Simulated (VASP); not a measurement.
Here is a VASP 6.6.1 calculation.

INCAR

```
SYSTEM = Sr2Rh
  PREC = Accurate
  ENCUT = 600
  EDIFF = 1E-6
  ISMEAR = 0
  SIGMA = 0.1
  LREAL = .FALSE.
  LASPH = .TRUE.
  NELM = 80
  ALGO = Fast
  ISIF = 3
  LWAVE = .FALSE.
  LCHARG = .FALSE.
  GGA = PS
  IBRION = 2
  NSW = 70
  EDIFFG = -0.008
  PSTRESS = -30.0
```

KPOINTS

```
regular mesh
0
G
  10 10 10
  0 0 0
```

File POSCAR:

```
Sr2Rh
1.0
    0.0000000000      3.6307185306      3.6307185306
    3.6307185306      0.0000000000      3.6307185306
    3.6307185306      3.6307185306      0.0000000000
Sr Rh
2 1
Direct
    0.7500000000      0.7500000000      0.7500000000
    0.2500000000      0.2500000000      0.2500000000
    0.0000000000      0.0000000000      0.0000000000
```

Potentials or basis: VASP PAW PBE potentials, release 64 (Sr_sv, Rh_pv).

Run with:

```console
$ cat potpaw_PBE.64/Sr_sv/POTCAR potpaw_PBE.64/Rh_pv/POTCAR > POTCAR
$ mpirun -np 1 vasp_std > vasp.out
```

Question: What does it give for the relaxed cell?

Answer: a = 5.276 Å, b = 5.276 Å, c = 5.276 Å, α = 60.00°, β = 60.00°, γ = 60.00°.

Question: Estimate the space group after relaxing (to 0.05 Å).

Answer: Fm-3m (No. 225).

Step by step:
| step | energy change (eV) | largest force (eV/Å) | pressure (GPa) | volume (Å³) |
| --- | --- | --- | --- | --- |
| 1 | 0.0000 | 0.0000 | -0.74 | 95.72 |
| 2 | 0.0686 | 0.0000 | -2.56 | 102.09 |
| 3 | 0.1097 | 0.0000 | -3.12 | 104.41 |
| 4 | 0.1000 | 0.0000 | -3.08 | 103.90 |
| 5 | 0.0847 | 0.0000 | -2.87 | 103.05 |
| 6 | 0.0941 | 0.0000 | -2.87 | 103.58 |
| 7 | 0.0946 | 0.0000 | -2.89 | 103.61 |
| 8 | 0.0962 | 0.0000 | -2.95 | 103.70 |
| 9 | 0.0963 | 0.0000 | -2.95 | 103.70 |
| 10 | 0.0967 | 0.0000 | -2.91 | 103.73 |
| 11 | 0.0976 | 0.0000 | -2.87 | 103.77 |
| 12 | 0.0992 | 0.0000 | -2.97 | 103.86 |

Caveat: the cell is relaxed towards a set pressure, so the enthalpy falls and the energy may rise; the PAW data sets were made with another functional, which shifts forces and pressure a little.

The PBEsol cell relaxation behind this (3 atoms in its input) took 22 min of wall time on one MPI rank of Intel Xeon Platinum 8259CL (Skylake/Cascade Lake). The host was shared, so the time is rough.
